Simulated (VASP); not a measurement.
# Cu2O (Cuprite): gap against volume and shear, part 2 of 4

How do the gap and the pressure of Cu2O (Cuprite) answer to a change of volume or shape? All runs use PBEsol. Left out of this account: 1 further run (fields: a reference on another mesh). The start is a cell from a database of measured crystal structures.

VASP 6.6.1; PBEsol; plane waves and PAW (Cu, O).

So far, least gap on mesh and path (eV): step 2 (bands, cell as listed) 0.490.

### Step 3. Bands, volume times 1.04

The cell is expanded evenly, with fractional positions held.

INCAR reads:

```
SYSTEM = Cu2O
PREC = Accurate
ENCUT = 520
EDIFF = 1E-06
NELM = 100
ISMEAR = -1
SIGMA = 0.05
LREAL = .FALSE.
ALGO = Normal
GGA = PS
NBANDS = 44
LASPH = .TRUE.
LORBIT = 11
LWAVE = .FALSE.
LCHARG = .FALSE.
KPAR = 4
```

POSCAR reads:

```
Cu2O
1.0
    4.3246709152      0.0000000000      0.0000000000
    0.0000000000      4.3246709152      0.0000000000
    0.0000000000      0.0000000000      4.3246709152
Cu O
4 2
Direct
    0.2500000000      0.2500000000      0.2500000000
    0.2500000000      0.7500000000      0.7500000000
    0.7500000000      0.7500000000      0.2500000000
    0.7500000000      0.2500000000      0.7500000000
    0.0000000000      0.0000000000      0.0000000000
    0.5000000000      0.5000000000      0.5000000000
```

KPOINTS reads:

```
Automatic mesh
0
Gamma
6 6 6
0 0 0
```

KPOINTS_OPT reads:

```
Line mode
16
Line-mode
Reciprocal
  0.00000000   0.00000000   0.00000000 GAMMA
  0.00000000   0.50000000   0.00000000 X

  0.00000000   0.50000000   0.00000000 X
  0.50000000   0.50000000   0.00000000 M

  0.50000000   0.50000000   0.00000000 M
  0.00000000   0.00000000   0.00000000 GAMMA

  0.00000000   0.00000000   0.00000000 GAMMA
  0.50000000   0.50000000   0.50000000 R

  0.50000000   0.50000000   0.50000000 R
  0.00000000   0.50000000   0.00000000 X

  0.50000000   0.50000000   0.00000000 M
  0.50000000   0.50000000   0.50000000 R
```

Potentials, in the order of the species: Cu and O (PBE family, release 64).

The run is started by

```bash
$ mpirun -np 4 vasp_std
```

The log of the run:

```text
[banner, memory and clock lines left out]
running    4 mpi-ranks, on    1 nodes
 distrk:  each k-point on    1 cores,    4 groups
 distr:  one band on    1 cores,    1 groups

 POSCAR found type information on POSCAR CuO
 POSCAR found :  2 types and       6 ions
 [... a notice as in an earlier step ...]

 LDA part: xc-table for (Slater+PW92), standard interpolation
 POSCAR, INCAR and KPOINTS ok, starting setup
 FFT: planning ... GRIDC
 FFT: planning ... GRID_SOFT
 FFT: planning ... GRID
 WAVECAR not read
 entering main loop
       N       E                     dE             d eps       ncg     rms          rms(c)
DAV:   1     0.547090433377E+03    0.54709E+03   -0.23755E+04  1772   0.197E+03
DAV:   2     0.613621736868E+02   -0.48573E+03   -0.44901E+03  1760   0.407E+02
DAV:   3    -0.304780529216E+02   -0.91840E+02   -0.85322E+02  1876   0.187E+02
DAV:   4    -0.359352693565E+02   -0.54572E+01   -0.53759E+01  2420   0.550E+01
DAV:   5    -0.360117080190E+02   -0.76439E-01   -0.76389E-01  2296   0.680E+00    0.190E+01
DAV:   6    -0.340078049752E+02    0.20039E+01   -0.44100E+01  2272   0.121E+02    0.139E+01
DAV:   7    -0.298529897767E+02    0.41548E+01   -0.12898E+01  2376   0.802E+01    0.285E+00
DAV:   8    -0.298794483226E+02   -0.26459E-01   -0.10807E+00  2440   0.632E+00    0.148E+00
DAV:   9    -0.298537919025E+02    0.25656E-01   -0.61339E-02  2316   0.276E+00    0.584E-01
DAV:  10    -0.298485682334E+02    0.52237E-02   -0.21414E-02  2392   0.215E+00    0.185E-01
DAV:  11    -0.298483030200E+02    0.26521E-03   -0.20789E-03  2532   0.502E-01    0.687E-02
DAV:  12    -0.298482236365E+02    0.79384E-04   -0.28958E-04  2388   0.179E-01    0.180E-02
DAV:  13    -0.298482242186E+02   -0.58216E-06   -0.68644E-05  2452   0.106E-01    0.720E-03
DAV:  14    -0.298482237176E+02    0.50096E-06   -0.57809E-06  1912   0.352E-02
   1 F= -.29848224E+02 E0= -.29848096E+02  d E =-.255533E-03
 Start KPOINTS_OPT (optional k-point list driver)
k-point batch [1-20\96]
       N       E                     dE             ncg
DAV:   1     0.114331958691E+05   -0.32838E+04     1780
DAV:   2     0.206828617210E+04   -0.93649E+04     1760
DAV:   3     0.264827295411E+03   -0.18035E+04     1940
DAV:   4     0.147315371138E+03   -0.11751E+03     2380
DAV:   5     0.145820220655E+03   -0.14952E+01     2160
DAV:   6     0.145787813584E+03   -0.32407E-01     2316
DAV:   7     0.145786693475E+03   -0.11201E-02     2168
DAV:   8     0.145786637455E+03   -0.56020E-04     2048
DAV:   9     0.145786634601E+03   -0.28539E-05     1512
DAV:  10     0.145786634237E+03   -0.36471E-06     1188
[...]
k-point batch [81-96\96]
       N       E                     dE             ncg
DAV:   1     0.143835536785E+05   -0.21125E+05     1416
DAV:   2     0.682547604244E+04   -0.75581E+04     1408
DAV:   3     0.541227150956E+04   -0.14132E+04     1496
DAV:   4     0.533034578999E+04   -0.81926E+02     1844
DAV:   5     0.532920200426E+04   -0.11438E+01     1688
DAV:   6     0.532917486354E+04   -0.27141E-01     1732
DAV:   7     0.532917379658E+04   -0.10670E-02     1712
DAV:   8     0.532917374231E+04   -0.54271E-04     1580
DAV:   9     0.532917373936E+04   -0.29522E-05     1264
DAV:  10     0.532917373903E+04   -0.32789E-06      972
```

It took 61 s on 4 MPI ranks of Intel Xeon Platinum 8259CL at 2.50GHz (Skylake/Cascade Lake), shared host; peak memory 0.97 GiB.

OUTCAR, selected parts (step 3):

```text
  LATTYP: Found a simple cubic cell.
 ALAT       =     4.3246709152

 Found     20 irreducible k-points:

   ENCUT  =  520.0 eV  38.22 Ry    6.18 a.u.   8.04  8.04  8.04*2*pi/ulx,y,z

   NELECT =      56.0000    total number of electrons

 E-fermi :   4.3645

 k-point     1 :       0.0000    0.0000    0.0000
  band No.  band energies     occupation
    ...
     24       2.6484      2.00000
     25       2.6484      2.00000
     26       4.1111      1.98748
     27       4.1111      1.98748
     28       4.1111      1.98748
     29       4.5165      0.09128
     30       5.4450      0.00000
     31       5.4450      0.00000
     32      11.7446      0.00000
     33      11.7446      0.00000
    ...

 k-point     2 :       0.1667    0.0000    0.0000
  band No.  band energies     occupation
    ...
     24       2.6282      2.00000
     25       2.6282      2.00000
     26       3.3317      2.00000
     27       4.0469      1.99652
     28       4.0469      1.99652
     29       4.7567      0.00078
     30       5.8567      0.00000
     31       6.2622      0.00000
     32      11.3027      0.00000
     33      11.6229      0.00000
    ...

  Total       -3.6248081     -3.6248081     -3.6248081      0.0000000     -0.0000000     -0.0000000
  in kB      -71.8019772    -71.8019772    -71.8019772      0.0000000     -0.0000000     -0.0000000
  external PRESSURE =     -71.8019772 kB  Pullay stress =       0.0000000 kB

  energy-cutoff  :      520.00
  volume of cell :       80.88
      direct lattice vectors                 reciprocal lattice vectors
     4.324670915  0.000000000  0.000000000     0.231231467  0.000000000  0.000000000
     0.000000000  4.324670915  0.000000000     0.000000000  0.231231467  0.000000000
     0.000000000  0.000000000  4.324670915     0.000000000  0.000000000  0.231231467

 POSITION                                       TOTAL-FORCE (eV/Angst)
 -----------------------------------------------------------------------------------
      1.08117      1.08117      1.08117         0.000000      0.000000     -0.000000
      1.08117      3.24350      3.24350         0.000000      0.000000      0.000000
      3.24350      3.24350      1.08117         0.000000     -0.000000      0.000000
      3.24350      1.08117      3.24350        -0.000000     -0.000000     -0.000000
      0.00000      0.00000      0.00000        -0.000000      0.000000      0.000000
      2.16234      2.16234      2.16234        -0.000000      0.000000      0.000000
 -----------------------------------------------------------------------------------
    total drift:                               -0.000000      0.000000      0.000000

  FREE ENERGIE OF THE ION-ELECTRON SYSTEM (eV)
  ---------------------------------------------------
  free  energy   TOTEN  =       -29.8482237176 eV

  energy  without entropy=      -29.8479681845  energy(sigma->0) =      -29.84809595

 total charge
# of ion       s       p       d       tot
------------------------------------------
    1        0.411   0.302   9.218   9.932
    2        0.411   0.302   9.218   9.932
    3        0.411   0.302   9.218   9.932
    4        0.411   0.302   9.218   9.932
    5        1.538   3.439   0.000   4.977
    6        1.538   3.439   0.000   4.977
--------------------------------------------------
tot          4.722   8.088  36.872  49.681

[... 5 parts as in an earlier step ...]

[... 6 further parts left out ...]
```

This step gave:

```yaml
free_energy_toten: -29.85 eV
energy_at_zero_smearing: -29.85 eV
fermi_energy: 4.364 eV
pressure: -7.180 GPa
least_gap_on_mesh_and_path: 0.4051 eV
least_direct_gap_on_mesh_and_path: 0.4054 eV
```

The electronic bands at the labelled points (eV, zero at the valence-band top; v1 is the highest filled band, c1 the lowest empty one):

| point | v4 | v3 | v2 | v1 | c1 | c2 | c3 | c4 |
| --- | --- | --- | --- | --- | --- | --- | --- | --- |
| Γ | -1.46 | 0.00 | 0.00 | 0.00 | 0.41 | 1.33 | 1.33 | 7.63 |
| 0.53 of the way | -1.42 | -1.33 | -0.16 | -0.16 | 1.00 | 2.31 | 2.60 | 6.69 |
| X | -1.11 | -1.11 | -0.37 | -0.37 | 2.13 | 2.13 | 4.20 | 4.20 |
| 0.47 of the way | -1.16 | -1.16 | -0.49 | -0.49 | 2.15 | 2.15 | 3.87 | 3.87 |
| M | -1.13 | -1.13 | -0.62 | -0.62 | 1.84 | 1.84 | 3.74 | 3.74 |
| 0.47 of the way | -1.35 | -1.19 | -0.55 | -0.29 | 1.43 | 2.53 | 3.20 | 5.07 |
| Γ | -1.46 | 0.00 | 0.00 | 0.00 | 0.41 | 1.33 | 1.33 | 7.63 |
| 0.47 of the way | -1.44 | -0.80 | -0.80 | -0.40 | 1.60 | 3.06 | 3.06 | 4.64 |
| R | -0.97 | -0.53 | -0.53 | -0.53 | 2.47 | 2.47 | 2.47 | 4.71 |
| 0.53 of the way | -1.23 | -1.04 | -0.64 | -0.53 | 2.21 | 2.70 | 3.17 | 4.35 |
| X | -1.11 | -1.11 | -0.37 | -0.37 | 2.13 | 2.13 | 4.20 | 4.20 |
| jump to M | -1.13 | -1.13 | -0.62 | -0.62 | 1.84 | 1.84 | 3.74 | 3.74 |
| 0.53 of the way | -0.86 | -0.86 | -0.85 | -0.56 | 1.82 | 3.18 | 3.18 | 3.47 |
| R | -0.97 | -0.53 | -0.53 | -0.53 | 2.47 | 2.47 | 2.47 | 4.71 |

Of the projections kept (Cu, O), the largest for each band there; the rest of the weight can lie on other orbitals:

```csv
point,v4,v3,v2,v1,c1,c2,c3,c4
Γ,Cu 1.00,Cu 0.86,Cu 0.86,Cu 0.86,Cu 0.88,Cu 1.00,Cu 1.00,Cu 0.63
X,Cu 0.84,Cu 0.84,Cu 0.87,Cu 0.87,Cu 0.64,Cu 0.64,Cu 1.00,Cu 1.00
M,Cu 0.85,Cu 0.85,Cu 0.87,Cu 0.87,Cu 0.88,Cu 0.88,Cu 0.50,Cu 0.50
Γ,Cu 1.00,Cu 0.86,Cu 0.86,Cu 0.86,Cu 0.88,Cu 1.00,Cu 1.00,Cu 0.63
R,Cu 0.98,Cu 0.92,Cu 0.92,Cu 0.92,Cu 0.54,Cu 0.54,Cu 0.54,Cu 0.63
X,Cu 0.84,Cu 0.84,Cu 0.87,Cu 0.87,Cu 0.64,Cu 0.64,Cu 1.00,Cu 1.00
```

The gap is 0.41 eV, direct at Γ. That is -0.08 eV from the cell as listed. The pressure is -7.18 GPa.

### Step 4. Bands, volume times 1.08

The cell is expanded evenly, with fractional positions held.

INCAR is that of step 3.

POSCAR, as its differences from that of step 3:

```diff
@@ -2,5 +2,5 @@
 1.0
-    4.3246709152      0.0000000000      0.0000000000
-    0.0000000000      4.3246709152      0.0000000000
-    0.0000000000      0.0000000000      4.3246709152
+    4.3794193970      0.0000000000      0.0000000000
+    0.0000000000      4.3794193970      0.0000000000
+    0.0000000000      0.0000000000      4.3794193970
 Cu O
```

KPOINTS is that of step 3.

KPOINTS_OPT is that of step 3.

The run is started by

```bash
$ mpirun -np 4 vasp_std
```

The log of the run:

```text
[... set-up lines as in an earlier step ...]
 entering main loop
       N       E                     dE             d eps       ncg     rms          rms(c)
DAV:   1     0.546998198678E+03    0.54700E+03   -0.23367E+04  1768   0.194E+03
DAV:   2     0.631164548933E+02   -0.48388E+03   -0.44699E+03  1760   0.401E+02
DAV:   3    -0.296741117881E+02   -0.92791E+02   -0.85943E+02  1904   0.185E+02
DAV:   4    -0.356761426218E+02   -0.60020E+01   -0.59043E+01  2480   0.566E+01
DAV:   5    -0.357545829873E+02   -0.78440E-01   -0.78395E-01  2284   0.680E+00    0.188E+01
DAV:   6    -0.339514700070E+02    0.18031E+01   -0.44352E+01  2256   0.119E+02    0.141E+01
DAV:   7    -0.296765586667E+02    0.42749E+01   -0.12946E+01  2368   0.808E+01    0.289E+00
DAV:   8    -0.297089080191E+02   -0.32349E-01   -0.11985E+00  2424   0.663E+00    0.144E+00
DAV:   9    -0.296844118772E+02    0.24496E-01   -0.69107E-02  2348   0.290E+00    0.623E-01
DAV:  10    -0.296784901256E+02    0.59218E-02   -0.23962E-02  2404   0.227E+00    0.197E-01
DAV:  11    -0.296782025845E+02    0.28754E-03   -0.23212E-03  2560   0.511E-01    0.719E-02
DAV:  12    -0.296781157017E+02    0.86883E-04   -0.30870E-04  2448   0.185E-01    0.208E-02
DAV:  13    -0.296781154718E+02    0.22994E-06   -0.83869E-05  2456   0.119E-01    0.798E-03
DAV:  14    -0.296781148213E+02    0.65045E-06   -0.64141E-06  1948   0.369E-02
   1 F= -.29678115E+02 E0= -.29677876E+02  d E =-.477139E-03
 Start KPOINTS_OPT (optional k-point list driver)
k-point batch [1-20\96]
       N       E                     dE             ncg
DAV:   1     0.110883621270E+05   -0.32352E+04     1768
DAV:   2     0.177772960790E+04   -0.93106E+04     1760
DAV:   3    -0.752774399624E+01   -0.17853E+04     1940
DAV:   4    -0.125639626010E+03   -0.11811E+03     2312
DAV:   5    -0.127496526541E+03   -0.18569E+01     2192
DAV:   6    -0.127539789998E+03   -0.43263E-01     2236
DAV:   7    -0.127541546911E+03   -0.17569E-02     2272
DAV:   8    -0.127541627379E+03   -0.80468E-04     2032
DAV:   9    -0.127541631290E+03   -0.39113E-05     1612
DAV:  10    -0.127541631702E+03   -0.41194E-06     1244
[...]
k-point batch [81-96\96]
       N       E                     dE             ncg
DAV:   1     0.139432035145E+05   -0.21294E+05     1412
DAV:   2     0.646036500174E+04   -0.74828E+04     1416
DAV:   3     0.508163469069E+04   -0.13787E+04     1524
DAV:   4     0.499857097176E+04   -0.83064E+02     1844
DAV:   5     0.499740669760E+04   -0.11643E+01     1712
DAV:   6     0.499737888063E+04   -0.27817E-01     1684
DAV:   7     0.499737768201E+04   -0.11986E-02     1696
DAV:   8     0.499737761842E+04   -0.63592E-04     1612
DAV:   9     0.499737761497E+04   -0.34521E-05     1264
DAV:  10     0.499737761459E+04   -0.37664E-06      932
```

Elapsed: 78 s, on 4 MPI ranks; peak memory 1.1 GiB.

From OUTCAR (step 4):

```text
  LATTYP: Found a simple cubic cell.
 ALAT       =     4.3794193970

 Found     20 irreducible k-points:

   dimension x,y,z NGX =    36 NGY =   36 NGZ =   36
   dimension x,y,z NGXF=    72 NGYF=   72 NGZF=   72

   ENCUT  =  520.0 eV  38.22 Ry    6.18 a.u.   8.14  8.14  8.14*2*pi/ulx,y,z

   NELECT =      56.0000    total number of electrons

 E-fermi :   3.9348

 k-point     1 :       0.0000    0.0000    0.0000
  band No.  band energies     occupation
    ...
     24       2.3341      2.00000
     25       2.3341      2.00000
     26       3.7161      1.97509
     27       3.7161      1.97509
     28       3.7161      1.97509
     29       4.0465      0.19353
     30       5.1701      0.00000
     31       5.1701      0.00000
     32      11.1255      0.00000
     33      11.1255      0.00000
    ...

 k-point     2 :       0.1667    0.0000    0.0000
  band No.  band energies     occupation
    ...
     24       2.3155      2.00000
     25       2.3155      2.00000
     26       3.0063      2.00000
     27       3.6556      1.99251
     28       3.6556      1.99251
     29       4.2845      0.00183
     30       5.5608      0.00000
     31       5.9013      0.00000
     32      10.7161      0.00000
     33      11.0113      0.00000
    ...

  Total       -5.4468702     -5.4468702     -5.4468702      0.0000000      0.0000000      0.0000000
  in kB     -103.8981938   -103.8981938   -103.8981938      0.0000000      0.0000000      0.0000000
  external PRESSURE =    -103.8981938 kB  Pullay stress =       0.0000000 kB

  energy-cutoff  :      520.00
  volume of cell :       83.99
      direct lattice vectors                 reciprocal lattice vectors
     4.379419397  0.000000000  0.000000000     0.228340771  0.000000000  0.000000000
     0.000000000  4.379419397  0.000000000     0.000000000  0.228340771  0.000000000
     0.000000000  0.000000000  4.379419397     0.000000000  0.000000000  0.228340771

 POSITION                                       TOTAL-FORCE (eV/Angst)
 -----------------------------------------------------------------------------------
      1.09485      1.09485      1.09485        -0.000000      0.000000     -0.000000
      1.09485      3.28456      3.28456         0.000000     -0.000000      0.000000
      3.28456      3.28456      1.09485         0.000000     -0.000000     -0.000000
      3.28456      1.09485      3.28456         0.000000     -0.000000     -0.000000
      0.00000      0.00000      0.00000         0.000000      0.000000      0.000000
      2.18971      2.18971      2.18971        -0.000000      0.000000      0.000000
 -----------------------------------------------------------------------------------
    total drift:                                0.000000      0.000000      0.000000

  FREE ENERGIE OF THE ION-ELECTRON SYSTEM (eV)
  ---------------------------------------------------
  free  energy   TOTEN  =       -29.6781148213 eV

  energy  without entropy=      -29.6776376826  energy(sigma->0) =      -29.67787625

 total charge
# of ion       s       p       d       tot
------------------------------------------
    1        0.399   0.280   9.216   9.895
    2        0.399   0.280   9.216   9.895
    3        0.399   0.280   9.216   9.895
    4        0.399   0.280   9.216   9.895
    5        1.538   3.418   0.000   4.956
    6        1.538   3.418   0.000   4.956
--------------------------------------------------
tot          4.670   7.957  36.865  49.492

[... 4 parts as in an earlier step ...]

[... 6 further parts left out ...]
```

This step gave:

```yaml
free_energy_toten: -29.68 eV
energy_at_zero_smearing: -29.68 eV
fermi_energy: 3.935 eV
pressure: -10.39 GPa
least_gap_on_mesh_and_path: 0.3301 eV
least_direct_gap_on_mesh_and_path: 0.3304 eV
```

Electronic bands along the path, in eV, zero at the valence-band top; v1 is the highest filled band, c1 the lowest empty one:

| point | v4 | v3 | v2 | v1 | c1 | c2 | c3 | c4 |
| --- | --- | --- | --- | --- | --- | --- | --- | --- |
| Γ | -1.38 | 0.00 | 0.00 | 0.00 | 0.33 | 1.45 | 1.45 | 7.41 |
| 0.53 of the way | -1.34 | -1.24 | -0.15 | -0.15 | 0.92 | 2.38 | 2.58 | 6.63 |
| X | -1.05 | -1.05 | -0.35 | -0.35 | 2.05 | 2.05 | 4.22 | 4.22 |
| 0.53 of the way | -1.10 | -1.10 | -0.49 | -0.49 | 2.06 | 2.06 | 3.79 | 3.79 |
| M | -1.06 | -1.06 | -0.58 | -0.58 | 1.82 | 1.82 | 3.67 | 3.67 |
| 0.47 of the way | -1.28 | -1.11 | -0.52 | -0.28 | 1.35 | 2.53 | 3.17 | 5.03 |
| Γ | -1.38 | 0.00 | 0.00 | 0.00 | 0.33 | 1.45 | 1.45 | 7.41 |
| 0.47 of the way | -1.36 | -0.75 | -0.75 | -0.38 | 1.52 | 3.06 | 3.06 | 4.53 |
| R | -0.94 | -0.50 | -0.50 | -0.50 | 2.52 | 2.52 | 2.52 | 4.58 |
| 0.47 of the way | -1.08 | -0.94 | -0.67 | -0.51 | 2.19 | 2.79 | 3.05 | 4.33 |
| X | -1.05 | -1.05 | -0.35 | -0.35 | 2.05 | 2.05 | 4.22 | 4.22 |
| jump to M | -1.06 | -1.06 | -0.58 | -0.58 | 1.82 | 1.82 | 3.67 | 3.67 |
| 0.47 of the way | -0.86 | -0.86 | -0.78 | -0.53 | 1.74 | 3.16 | 3.30 | 3.30 |
| R | -0.94 | -0.50 | -0.50 | -0.50 | 2.52 | 2.52 | 2.52 | 4.58 |

Of the projections kept (Cu, O), the largest for each band there; the rest of the weight can lie on other orbitals:

| point | v4 | v3 | v2 | v1 | c1 | c2 | c3 | c4 |
| --- | --- | --- | --- | --- | --- | --- | --- | --- |
| Γ | Cu 1.00 | Cu 0.86 | Cu 0.86 | Cu 0.86 | Cu 0.88 | Cu 1.00 | Cu 1.00 | Cu 0.63 |
| X | Cu 0.84 | Cu 0.84 | Cu 0.87 | Cu 0.87 | Cu 0.63 | Cu 0.63 | Cu 1.00 | Cu 1.00 |
| M | Cu 0.85 | Cu 0.85 | Cu 0.88 | Cu 0.88 | Cu 0.88 | Cu 0.88 | Cu 0.50 | Cu 0.50 |
| Γ | Cu 1.00 | Cu 0.86 | Cu 0.86 | Cu 0.86 | Cu 0.88 | Cu 1.00 | Cu 1.00 | Cu 0.63 |
| R | Cu 0.98 | Cu 0.92 | Cu 0.92 | Cu 0.92 | Cu 0.54 | Cu 0.54 | Cu 0.54 | Cu 0.62 |
| X | Cu 0.84 | Cu 0.84 | Cu 0.87 | Cu 0.87 | Cu 0.63 | Cu 0.63 | Cu 1.00 | Cu 1.00 |

The gap is 0.33 eV, direct at Γ. That is -0.16 eV from the cell as listed. The pressure is -10.39 GPa.

(Part 2 of 4 ends here.)

[Lines on the potential files, build, host, timing and source positions are cut from VASP's logs without a mark.]

[Logs are printed without paths, hosts, clocks, repeated set-up lines and the standing remarks that a program may print on its own settings, such as how far it seeks lower states.]

[Hosts, paths, dates, database ids (printed as entryN), source tags and the programs' standing remarks are cut or masked in the printed files.]

[A measured line is paired with the nearest computed mode of its activity, which favours agreement.]

[In band tables of VASP the shares of atoms and orbitals are scaled to a sum of 1 inside the atoms' spheres.]
